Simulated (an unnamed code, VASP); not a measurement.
# Zn (Zinc): VASP beside the unnamed code, part 2 of 2

One calculation is typed for both programs; each brings its own data sets and cutoff. How far apart do they land?

VASP 6.6.1 and the unnamed code.

So far: The starting structure; VASP: relaxation of cell and atoms, PBEsol.

The database entry behind the starting cell differs from later determinations by our own check (about 0.3 % long), so it need not match the best structure at ambient conditions.

## Step 3: unnamed code: relaxation of cell and atoms, PBEsol

Level of this step: the unnamed code beside VASP: Kohn-Sham DFT, plane waves, PBEsol (unnamed code).

The unnamed code runs on its default PAW (the set named soft_2) files.

The same cell, functional, mesh and smearing now go to the unnamed code, which takes its cutoff from its data sets.

Contents of input.yaml:

```yaml
crystal:
  lattice:
    - [2.6817721276, 0.0, 0.0]
    - [-1.3408860638, 2.3224827896, 0.0]
    - [0.0, 0.0, 4.4640270395]
  atoms:
    - { symbol: Zn, position: [0.6666666667, 0.3333333333, 0.75] }
    - { symbol: Zn, position: [0.3333333333, 0.6666666667, 0.25] }
hamiltonian:
  xc: pbesol
  pseudopotentials: { kind: paw }
kpoints:
  mp_grid: { grid: [14, 14, 8] }
scf:
  occupations: { method: methfessel_paxton, width: 0.2 }
relax:
  f_tol: 0.01
  max_steps: 60
  cell: { stress_tol: 0.05 }
output:
  forces: true
  stress: true
  write_density: true
  write_potential: true
  elf: true
  volumetric_format: npy
```

Command:

```sh
> dft run input.yaml --threads 4 --pin off --max-ram 9216MiB --backend cpu --events-out ev --progress --plain --runs-dir out
```

Numbers of over 12 decimals in the logs are rounded to 6 here.

The log of the run:

```text
Engine: dft, x86_64-unknown-linux-gnu
Pseudopotentials: kind: paw
Pseudopotential: Zn, paw, valence charge 12, recommended cutoff 420 eV (normal), Zn.paw
Functional definition: PBEsol
  exchange = pbesol_x
  correlation = pbesol_c
Crystal: 2 atoms, lattice volume = 27.804 Å³
Basis set: ecut = 420 eV, 549 PW (Γ), exchange–correlation on 36×36×60 points (8 copies of the dense FFT grid, shifted against one another)
Bands: 16, of which v1, the nominal top of the filled ones, is band 12 counted from 1 (11 counted from 0)
Symmetry: 24 space group operations
Space group: P63/mmc (ITA 194), of the structure as read, at distance tolerance 3.0e-5 Å
k-points: 120 of 1568
Non-local potential: Zn, projectors of the file, l = 0: 2, l = 1: 2, l = 2: 3, l = 3: 1
PAW form: soft (Blöchl's): semilocal exchange-correlation on the pseudo side does not see the compensation charge
PAW frozen core: Zn, regenerated for the run's functional, and the local potential with it (the file was generated under x = pbe(κ = 0.804, μ = 0.219515), c = pbe(β = 0.066725))
PAW one-centre angular grid: Zn, 590 points (default); XC on 64 Gauss nodes
Initial density: superposition of atomic densities (neutral atoms: chi_scale 0, normalization atom), corrected by the library's trained network
Initial wavefunctions: pseudopotential atomic-orbital guess
Functional: x = pbesol(κ = 0.804, μ = 0.123457), c = pbesol(β = 0.046)
SCF iter   1: F=—  HF=-6561.805159 eV  |F-HF|=—  |Δ(HF+E_count)|=         —  Δρ=5.20e-3  dr2=3.95e-3  ethr=1.77e-3  ⟨swp⟩=4.8  Hψ=9007  notcnv=0
preconditioner: auto → none  [metal: Δε(μ)=0.050 eV  Ē_g=13.479 eV  σ=0.200 eV  W_gap=0.21  n_scr=2 (ndim 8)  ℏωp=34.5 eV  f_vac=0.000  D(μ)=0.44/eV (n_scr^D=2)  sad-step TF]
SCF iter   2: F=—  HF=-6561.804436 eV  |F-HF|=—  |Δ(HF+E_count)|=   7.24e-4  S|Δr|=    0.00e0  Δρ=7.08e-4  dr2=4.26e-5  ethr=1.65e-5  ⟨swp⟩=2.0  Hψ=4244  notcnv=0
SCF iter   3: F=—  HF=-6561.804191 eV  |F-HF|=—  |Δ(HF+E_count)|=   2.44e-4  S|Δr|=    0.00e0  Δρ=5.42e-4  dr2=4.62e-5  ethr=1.78e-7  ⟨swp⟩=2.7  Hψ=3912  notcnv=0
SCF iter   4: F=—  HF=-6561.804163 eV  |F-HF|=—  |Δ(HF+E_count)|=   2.81e-5  S|Δr|=    0.00e0  Δρ=6.95e-5  dr2=3.41e-7  ethr=1.78e-7  ⟨swp⟩=2.5  Hψ=3234  notcnv=0
SCF iter   5: F=-6561.804164 eV  HF=-6561.804164 eV  |F-HF|=1.77e-8  |Δ(HF+E_count)|=   1.04e-6  S|Δr|=    0.00e0  Δρ=1.44e-5  dr2=2.49e-8  ethr=4.17e-10  ⟨swp⟩=8.9  Hψ=13657  notcnv=0
SCF 1 converged in 5 iterations: F = -6561.804164 eV  dr2 = 2.49e-8
  Residual-converged pass: ⟨swp⟩=1.0  Hψ=2405  notcnv=0  max |occ|·‖R‖ = 7.1e-9 eV (tolerance 1.0e-8 eV)  dr2=2.49e-8  dr2_onsite=8.23e-9  max |Δocc| = 1.8e-10
  greatest PAW one-centre occupation: 0.980 electrons in one spin orbital (limit 2), on the Zn atom at site 1 (counted from 0), in its partial waves of l = 2
relax step   1: F+E_penalty+E_count = -6561.80416410 eV  Δ(F+E_penalty+E_count) = +0.000e0 eV  max|allowed force component| = 1.480e-16 eV/Å  Δτ_max = 0.0000 Å  P = +0.394 GPa  Ω = 27.804 Å³  (5 SCF iters, dr2 threshold 1.00e-7 eV, accepted)
[... from here on, the SCF cycles and remarks between the steps are left out ...]
relax step   2: F+E_penalty+E_count = -6561.80655049 eV  Δ(F+E_penalty+E_count) = -2.386e-3 eV  max|allowed force component| = 3.146e-16 eV/Å  Δτ_max = 0.0000 Å  P = +0.074 GPa  Ω = 27.895 Å³  energy of the carried Pulay correction = -5.075e-5 eV  (4 SCF iters, dr2 threshold 2.00e-7 eV, accepted)
relax step   3: F+E_penalty+E_count = -6561.80869475 eV  Δ(F+E_penalty+E_count) = -2.144e-3 eV  max|allowed force component| = 2.683e-16 eV/Å  Δτ_max = 0.0000 Å  P = +1.958 GPa  Ω = 27.643 Å³  energy of the carried Pulay correction = +1.142e-4 eV  (6 SCF iters, dr2 threshold 2.00e-7 eV, accepted)
relax step   4: F+E_penalty+E_count = -6561.75860804 eV  Δ(F+E_penalty+E_count) = +5.009e-2 eV  max|allowed force component| = 2.220e-16 eV/Å  Δτ_max = 0.0000 Å  P = -6.035 GPa  Ω = 30.588 Å³  energy of the carried Pulay correction = -1.510e-3 eV  (6 SCF iters, dr2 threshold 2.00e-7 eV, rejected (line search))
relax step   5: F+E_penalty+E_count = -6561.81358696 eV  Δ(F+E_penalty+E_count) = -4.892e-3 eV  max|allowed force component| = 1.018e-16 eV/Å  Δτ_max = 0.0000 Å  P = -0.076 GPa  Ω = 28.109 Å³  energy of the carried Pulay correction = -1.599e-4 eV  (7 SCF iters, accepted)
relax step   6: F+E_penalty+E_count = -6561.81291050 eV  Δ(F+E_penalty+E_count) = +6.765e-4 eV  max|allowed force component| = 1.758e-16 eV/Å  Δτ_max = 0.0000 Å  P = +0.712 GPa  Ω = 27.744 Å³  energy of the carried Pulay correction = +4.343e-5 eV  (5 SCF iters, dr2 threshold 2.00e-7 eV, rejected (line search))
relax step   7: F+E_penalty+E_count = -6561.81399515 eV  Δ(F+E_penalty+E_count) = -4.082e-4 eV  max|allowed force component| = 2.313e-16 eV/Å  Δτ_max = 0.0000 Å  P = -0.022 GPa  Ω = 28.051 Å³  energy of the carried Pulay correction = -1.282e-4 eV  (7 SCF iters, accepted)
relax step   8: F+E_penalty+E_count = -6561.81383828 eV  Δ(F+E_penalty+E_count) = +1.569e-4 eV  max|allowed force component| = 1.388e-16 eV/Å  Δτ_max = 0.0000 Å  P = +0.063 GPa  Ω = 27.951 Å³  energy of the carried Pulay correction = -7.507e-5 eV  (4 SCF iters, dr2 threshold 1.42e-7 eV, rejected (line search))
relax step   9: F+E_penalty+E_count = -6561.81416646 eV  Δ(F+E_penalty+E_count) = -1.713e-4 eV  max|allowed force component| = 2.961e-16 eV/Å  Δτ_max = 0.0000 Å  P = -0.014 GPa  Ω = 28.016 Å³  energy of the carried Pulay correction = -1.101e-4 eV  (6 SCF iters, accepted)
relax step  10: F+E_penalty+E_count = -6561.81417610 eV  Δ(F+E_penalty+E_count) = -9.636e-6 eV  max|allowed force component| = 1.758e-16 eV/Å  Δτ_max = 0.0000 Å  P = -0.003 GPa  Ω = 28.008 Å³  energy of the carried Pulay correction = -1.052e-4 eV  (4 SCF iters, dr2 threshold 8.95e-9 eV, accepted)
relax step  11: F+E_penalty+E_count = -6561.81433968 eV  Δ(F+E_penalty+E_count) = -1.636e-4 eV  max|allowed force component| = 1.203e-16 eV/Å  Δτ_max = 0.0000 Å  P = +0.003 GPa  Ω = 28.008 Å³  stress off target by 2.70e-2 GPa  SCF on the basis re-selected at this cell (its energy is not comparable with the rows above)  (5 SCF iters)
basis re-selected at this cell: Δ(F+E_penalty+E_count) = -1.636e-4 eV, ΔP = +0.006 GPa vs the last step (what re-selecting the basis moved, of the pressure what is left beyond the Pulay correction that the steps carried, after the strain that the cell walked since its last selection, with what the two solves' SCF thresholds leave and, on support functions, any second-order correction that the steps lacked; it is no measure of the basis error at this ecutwfc). The dense FFT grid was sized anew with the basis: this SCF ran on 18×18×32 points, the steps before it on 18×18×30, so part of this shift can come from that change (see relax.cell in the input reference). [rest of the remark cut]
SCF converged after 5 iterations
Stability not checked: this state was not tested for a lower state beside it, because cold or Methfessel-Paxton smearing, or corrected tetrahedra, fill the levels in a way that the test cannot read (fill_not_monotonic; see scf.lower_state_search)
Free energy (F): -6561.814340 eV
Harris-Foulkes:  -6561.814340 eV  (|F-HF|=0.00e0)
Internal energy: -6561.814947 eV  (E = F + TS)
E sigma→0 (E₀):  -6561.814491 eV
Entropy (-TS):   0.000607 eV (0.304 meV/atom)
Fermi energy:    12.166811 eV
--- Per-component energies (eV) ---
  E_band       = 119.848988
  E_kinetic    = 263.748718
  E_local      = -2959.118734  (includes V_loc(G=0)·N_el)
  E_nonlocal   = 1222.689995
  E_hartree    = 1240.284258
  E_xc         = -273.675301
  E_vxc        = -107.969714  (∫ρ·V_xc dr)
  E_paw        = -3574.556500  (= ΣΔE_a)
  E_vpaw       = -780.069132  (= ΣTr[D̂ρ^β])
  E_aug_tail   = -0.000767  (compensation charges beyond the density's cutoff)
  E_ewald      = -2482.781324
  E_core_change = 1.594710  (= ΣΔE_core)
  E_smearing   = 0.000607  (= −TS)
  E_closure    = 0.000000  (closes the sum)
  Σ components = -6561.814340   (vs F -6561.814340, Δ=0.00e0)
--- Forces (eV/Å), atoms counted from 1 ---
  atom   1  Zn    -0.00000000    -0.00000000     0.00000000
  atom   2  Zn     0.00000000     0.00000000     0.00000000
  max |Σ_I F_I| component: 5.55e-17 eV/Å
--- Stress (GPa, compression-positive) ---
       -0.008726       0.000000       0.000000
        0.000000      -0.008726       0.000000
        0.000000       0.000000       0.027039
  P = ⅓ Tr σ = 0.0032 GPa (0.032 kbar)
--- Band table (eV; the first three rows and the last of 120) ---
  k-point 0: bands = [... 8 lower, 4.6907, 5.0094, 5.0094, 8.3859, 9.9187, 28.5177, 29.3412, 29.3412]
  k-point 1: bands = [... 8 lower, 4.7109, 5.0026, 5.0026, 7.2864, 11.2514, 26.5933, 29.4529, 29.4529]
  k-point 2: bands = [... 8 lower, 4.7623, 4.9813, 4.9813, 5.9214, 13.3353, 23.7294, 29.7797, 29.7797]
  k-point 119: bands = [... 8 lower, 5.0263, 5.0263, 12.3308, 12.3308, 13.5446, 13.5446, 15.2148, 15.2148]
--- Relaxed structure (10 steps of the walk, 7 accepted, 1 SCFs on fresh bases) ---
  F+E_penalty+E_count = -6561.81433968 eV   max|allowed force component| = 1.203e-16 eV/Å   (the final SCF, on the basis selected at the relaxed cell)
  cell:  # Å, volume = 28.0075 Å³
    - [2.642515, 0, 0.0]
    - [-1.321258, 2.288485, 0.0]
    - [0.0, 0.0, 4.631362]
  atoms:
    - { symbol: Zn, position: [0.666667, 0.333333, 0.750000] }
    - { symbol: Zn, position: [0.333333, 0.666667, 0.25] }
```

Wall time 5.8 s (4 threads of AMD EPYC 9R14 (Zen 4), shared host); peak memory 0.43 GiB.

## Step 4: Side by side

Known differences besides the PAW data sets themselves: both relaxations stop at a tolerance, which leaves soft axes loose, and VASP keeps its plane-wave basis; the cutoff is 420 eV in the unnamed code and 350 eV in VASP; the unnamed code makes its cores anew for this functional, VASP keeps those of its PBE data sets; VASP leaves aspherical gradient terms in its spheres out (LASPH is not set), the unnamed code keeps them; the unnamed code adds a Pulay correction to the stress that steers its cell, VASP none. Total energies have different zeros and are not compared.

Both answers:

| quantity | unnamed code | VASP | difference |
| --- | --- | --- | --- |
| volume (Å³) | 28.01 | 27.99 | +0.06 % |
| edge a after relaxation, in the typed setting (Å) | 2.643 | 2.641 | +0.06 % |
| edge c after relaxation, in the typed setting (Å) | 4.631 | 4.634 | -0.06 % |

The walks stopped with 0.00 GPa left in the unnamed code and 0.00 GPa in VASP; each walk ends within a tolerance, so the volume difference is uncertain by about these residues over the bulk modulus, most in soft cells.

## Step 5: Outcome

| Item | Value |
| --- | --- |
| difference in edge c after relaxation, in the typed setting (relaxation of cell and atoms, PBEsol) | -0.063 % |

The difference in edge c after relaxation, in the typed setting is -0.063 % (relaxation of cell and atoms, PBEsol), within the 1.2 % picked in this series as the mark of a large difference, as far as the stopping tolerances let one tell. Differences of this kind measure data sets and numerical settings, not the functional's error against experiment.

[Lines on the potential files, build, host, timing and source positions are cut from VASP's logs without a mark.]

[Logs are printed without paths, hosts, clocks, repeated set-up lines and the standing remarks that a program may print on its own settings, such as how far it seeks lower states.]

[Hosts, paths, dates, database ids (printed as entryN), source tags and the programs' standing remarks are cut or masked in the printed files.]
